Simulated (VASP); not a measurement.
# Cs (I4/mmm) in VASP: single point with LDA

Aim: the single point of Cs with LDA.

Program: VASP 6.6.1. These are calculated values, not measurements. Logs are shortened: lines on timing, memory, paths and dates and some standing lists are left out, and cuts for length are marked.

## 1. The cell of the first run

Symmetry: I4/mmm, No. 139, tetragonal system. The conventional cell has a = 5.500 Å, b = 5.500 Å, c = 8.194 Å, α = 90.00°, β = 90.00°, γ = 90.00°.

## 2. Single point, LDA, non-collinear spin, zero start, spin-orbit coupling

Input file INCAR:

```
SYSTEM = Cs
PREC = Accurate
ENCUT = 520
EDIFF = 1E-6
ISMEAR = -1
SIGMA = 0.05
LREAL = .FALSE.
LASPH = .TRUE.
NELM = 150
ALGO = Normal
ISIF = 2
LWAVE = .FALSE.
LCHARG = .FALSE.
MAGMOM = 0 0 0
LORBIT = 11
LSORBIT = .TRUE.
GGA_COMPAT = .FALSE.
LORBMOM = .TRUE.
GGA = CA
NBANDS = 20
```

Input file KPOINTS:

```
regular mesh
0
G
  6 6 6
  0 0 0
```

Input file POSCAR:

```
Cs
1.0
   -2.7500754600      2.7500754600      4.0972389800
    2.7500754600     -2.7500754600      4.0972389800
    2.7500754600      2.7500754600     -4.0972389800
Cs
1
Direct
    0.0000000000      0.0000000000      0.0000000000
```

Potentials or basis: VASP PAW LDA potentials, release 64 (Cs_sv).

The run is started by

```
$ cat potpaw_LDA.64/Cs_sv/POTCAR > POTCAR
$ mpirun -np 1 vasp_ncl > vasp.out
```

OUTCAR:

```text
SYSTEM = Cs
   PREC = Accurate
   ENCUT = 520
   EDIFF = 1E-6
   ISMEAR = -1
   LREAL = .FALSE.
   LASPH = .TRUE.
   NELM = 150
   ISIF = 2
   LORBIT = 11
   LSORBIT = .TRUE.
   GGA = CA

 ion  position               nearest neighbor table
   1  0.000  0.000  0.000-

  LATTYP: Found a body centered tetragonal cell.
 ALAT       =     5.5001509200
 C/A-ratio  =     1.4898642018

  Lattice vectors:

 A1 = (  -2.7500754600,   2.7500754600,   4.0972389800)
 A2 = (   2.7500754600,  -2.7500754600,   4.0972389800)
 A3 = (   2.7500754600,   2.7500754600,  -4.0972389800)

Analysis of symmetry for initial positions (statically):
=====================================================================
 Subroutine PRICEL returns:
 Original cell was already a primitive cell.

 Routine SETGRP: Setting up the symmetry group for a
 body centered tetragonal supercell.

 Subroutine GETGRP returns: Found 16 space group operations
 (whereof 16 operations were pure point group operations)
 out of a pool of 16 trial point group operations.

The static configuration has the point symmetry D_4h.

Analysis of symmetry for dynamics (positions and initial velocities):
=====================================================================
 Subroutine PRICEL returns:
 Original cell was already a primitive cell.

 Routine SETGRP: Setting up the symmetry group for a
 body centered tetragonal supercell.

 Subroutine GETGRP returns: Found 16 space group operations
 (whereof 16 operations were pure point group operations)
 out of a pool of 16 trial point group operations.

The dynamic configuration has the point symmetry D_4h.

Analysis of structural, dynamic, and magnetic symmetry:
=====================================================================
 Subroutine PRICEL returns:
 Original cell was already a primitive cell.

 Routine SETGRP: Setting up the symmetry group for a
 body centered tetragonal supercell.

 Subroutine GETGRP returns: Found 16 space group operations
 (whereof 16 operations were pure point group operations)
 out of a pool of 16 trial point group operations.

The overall configuration has the point symmetry D_4h.

 Subroutine INISYM returns: Found 16 space group operations
 (whereof 16 operations are pure point group operations),
 and found     1 'primitive' translations

----------------------------------------------------------------------------------------

                                     Primitive cell

  volume of cell :     123.9483

  direct lattice vectors                    reciprocal lattice vectors
    -2.750075460  2.750075460  4.097238980     0.000000000  0.181813193  0.122033399
     2.750075460 -2.750075460  4.097238980     0.181813193  0.000000000  0.122033399
     2.750075460  2.750075460 -4.097238980     0.181813193  0.181813193  0.000000000

  length of vectors
     5.649176695  5.649176695  5.649176695     0.218970746  0.218970746  0.257122683

  position of ions in fractional coordinates (direct lattice)
     0.000000000  0.000000000  0.000000000

  ion indices of the primitive-cell ions
   primitive index   ion index
                 1           1

----------------------------------------------------------------------------------------

 KPOINTS: regular mesh

Automatic generation of k-mesh.
 Grid dimensions read from file:
 generate k-points for:    6    6    6

 Generating k-lattice:

  Cartesian coordinates                     Fractional coordinates (reciprocal lattice)
     0.000000000  0.030302199  0.020338900     0.166666667 -0.000000000  0.000000000
     0.030302199  0.000000000  0.020338900    -0.000000000  0.166666667  0.000000000
     0.030302199  0.030302199  0.000000000     0.000000000  0.000000000  0.166666667

  Length of vectors
     0.036495124  0.036495124  0.042853781

  Shift w.r.t. Gamma in fractional coordinates (k-lattice)
     0.000000000  0.000000000  0.000000000

 Subroutine IBZKPT returns following result:
 ===========================================

[... 39 lines left out ...]
   ISTART =      0    job   : 0-new  1-cont  2-samecut
   ICHARG =      2    charge: 1-file 2-atom 10-const
   ISPIN  =      1    spin polarized calculation?
   LNONCOLLINEAR =      T non collinear calculations
   LSORBIT =      T    spin-orbit coupling
   LASPH  =      T    aspherical Exc in radial PAW
   ENCUT  =  520.0 eV  38.22 Ry    6.18 a.u.  10.50 10.50 10.50*2*pi/ulx,y,z
   NELM   =    150;   NELMIN=  2; NELMDL= -5     # of ELM steps
   EDIFF  = 0.1E-05   stopping-criterion for ELM
   LREAL  =      F    real-space projection
   EDIFFG = 0.1E-04   stopping-criterion for IOM
   NSW    =      0    number of steps for IOM
   IBRION =     -1    ionic relax: 0-MD 1-quasi-New 2-CG
   NFREE  =      0    steps in history (QN), initial steepest desc. (CG)
   ISIF   =      2    stress and relaxation
   ISYM   =      2    0-nonsym 1-usesym 2-fastsym
   POTIM  = 0.5000    time-step for ionic-motion
   TEBEG  =    0.0;   TEEND  =   0.0 temperature during run
   PSTRESS=    0.0 pullay stress
   NELECT =       9.0000    total number of electrons
   NUPDOWN=      -1.0000    fix difference up-down
   EMIN   =  10.00;   EMAX   =-10.00  energy-range for DOS
   EFERMI =   0.00;   METHOD = LEGACY
   ISMEAR =    -1;   SIGMA  =   0.05  broadening in eV -4-tet -1-fermi 0-gaus
   EFERMI_NEDOS =   21; number of points for ismear=-14 and -15
   IALGO  =     38    algorithm
   IMIX   =      4    mixing-type and parameters
     AMIX     =   0.40;   BMIX     =  1.00
     AMIX_MAG =   1.60;   BMIX_MAG =  1.00
  volume/ion in A,a.u.               =     123.95       836.44
  Fermi-wavevector in a.u.,A,eV,Ry     =   0.682981  1.290648  6.346621  0.466463
  Thomas-Fermi vector in A             =   1.762213
   LORBIT       =     11    0 simple, 1 ext, 2 COOP (PROOUT), +10 PAW based schemes
   GGA     = CA    functional components
   LHFCALC =     F    Hartree Fock is set to
   AEXX    =    0.0000 exact exchange contribution
   IVDW    =     0    specifies the selected vdW correction
   LEPSILON=     F    determine dielectric tensor
   LRPA    =     F    only Hartree local field effects (RPA)
  energy-cutoff  :      520.00
  volume of cell :      123.95
 maximum number of plane-waves:      6744
   NGX = 21   NGY = 21   NGZ = 21

 number of electron       9.0000001 magnetization       0.0000000      0.0000000     -0.0000000

 number of electron       9.0000001 magnetization      -0.0000000     -0.0000000     -0.0000000

 number of electron       9.0000001 magnetization       0.0000000      0.0000000      0.0000000

 Free energy of the ion-electron system (eV)
  ---------------------------------------------------
  ext. energy  EPLUGINS =         0.00000000
  ---------------------------------------------------
  free energy    TOTEN  =        -1.09554573 eV

  energy without entropy =       -1.08112428  energy(sigma->0) =       -1.08833501

 E-fermi :   0.0882     XC(G=0):  -5.3547

 val. band max:        0.0698778772   @ k =   0.5000  -0.0000   0.0000
 cond. band min:       0.0951104589   @ k =  -0.3333   0.3333   0.1667
 fundamental gap:      0.0252325817
 Fermi energy:         0.0881627717

 k-point     1 :       0.0000    0.0000    0.0000
  band No.  band energies     occupation
      1     -23.7631      1.00000
      2     -23.7631      1.00000
      3     -11.5994      1.00000
      4     -11.5994      1.00000
      5     -10.0013      1.00000
      6     -10.0013      1.00000
[... 541 lines left out ...]
     19       3.8996      0.00000
     20       3.8996      0.00000

 [... further k-points ...]
[... 5 lines left out ...]
  --------------------------------------------------------------------------------------
  -------------------------------------------------------------------------------------
  Total       -0.3109282     -0.3109282     -0.3239204      0.0000000     -0.0000000      0.0000000
  in kB       -4.0191126     -4.0191126     -4.1870519      0.0000000     -0.0000000      0.0000000
  external PRESSURE =      -4.0750924 kB  Pullay stress =       0.0000000 kB

 VOLUME and BASIS-vectors are now :
 -----------------------------------------------------------------------------
  energy-cutoff  :      520.00
  volume of cell :      123.95
      direct lattice vectors                 reciprocal lattice vectors
    -2.750075460  2.750075460  4.097238980     0.000000000  0.181813193  0.122033399
     2.750075460 -2.750075460  4.097238980     0.181813193  0.000000000  0.122033399
     2.750075460  2.750075460 -4.097238980     0.181813193  0.181813193  0.000000000

 POSITION                                       TOTAL-FORCE (eV/Angst)
 -----------------------------------------------------------------------------------
      0.00000      0.00000      0.00000        -0.000000     -0.000000      0.000000
 -----------------------------------------------------------------------------------
    total drift:                                0.000000      0.000000      0.000000

  FREE ENERGIE OF THE ION-ELECTRON SYSTEM (eV)
  ---------------------------------------------------
  free  energy   TOTEN  =        -1.0955457282 eV

  energy  without entropy=       -1.0811242821  energy(sigma->0) =       -1.08833501

 orbital moment (x)

 # of ion     p       d       tot
 ----------------------------------------
  1         0.000  -0.000  -0.000
 ----------------------------------------
            0.000  -0.000  -0.000

 orbital moment (y)

 # of ion     p       d       tot
 ----------------------------------------
  1         0.000   0.000   0.000
 ----------------------------------------
            0.000   0.000   0.000

 orbital moment (z)

 # of ion     p       d       tot
 ----------------------------------------
  1        -0.000   0.000  -0.000
 ----------------------------------------
           -0.000   0.000  -0.000

 Spin-Orbit-Coupling matrix elements

 Ion:    1  E_soc:     -0.2969611
 l=   1
     0.0000000    -0.0494898    -0.0494963
    -0.0494898     0.0000000    -0.0494898
    -0.0494963    -0.0494898     0.0000000
 l=   2
     0.0000000    -0.0000007     0.0000000    -0.0000007    -0.0000020
    -0.0000007     0.0000000    -0.0000012     0.0000003     0.0000005
     0.0000000    -0.0000012     0.0000000    -0.0000012     0.0000000
    -0.0000007     0.0000003    -0.0000012     0.0000000     0.0000005
    -0.0000020     0.0000005     0.0000000     0.0000005     0.0000000
 l=   3
     0.0000000     0.0000000     0.0000000     0.0000000     0.0000000     0.0000000     0.0000000
     0.0000000     0.0000000     0.0000000     0.0000000     0.0000000     0.0000000     0.0000000
     0.0000000     0.0000000     0.0000000     0.0000000     0.0000000     0.0000000     0.0000000
     0.0000000     0.0000000     0.0000000     0.0000000     0.0000000     0.0000000     0.0000000
     0.0000000     0.0000000     0.0000000     0.0000000     0.0000000     0.0000000     0.0000000
     0.0000000     0.0000000     0.0000000     0.0000000     0.0000000     0.0000000     0.0000000
     0.0000000     0.0000000     0.0000000     0.0000000     0.0000000     0.0000000     0.0000000

 total charge

# of ion       s       p       d       tot
------------------------------------------
    1        1.852   4.662   0.008   6.522

 magnetization (x)

# of ion       s       p       d       tot
------------------------------------------
    1        0.000   0.000   0.000   0.000

 magnetization (y)

# of ion       s       p       d       tot
------------------------------------------
    1        0.000   0.000   0.000   0.000

 magnetization (z)

# of ion       s       p       d       tot
------------------------------------------
    1       -0.000  -0.000   0.000  -0.000
```

Run time: 2.5 min. Hardware: 1 thread of AMD EPYC 7R43 (Zen 3), shared host; peak memory 0.4 GiB.

What came out:

| Property | Result |
| --- | --- |
| Free energy | -1.0955 eV |
| Pressure | -0.4 GPa |
| Net moment | 0.00 μB per cell |
| Valence electrons inside the program's atomic spheres | Cs 6.52 |

Moments on the atoms (μB; x, y, z):
```
Cs  0.00 0.00 0.00
```
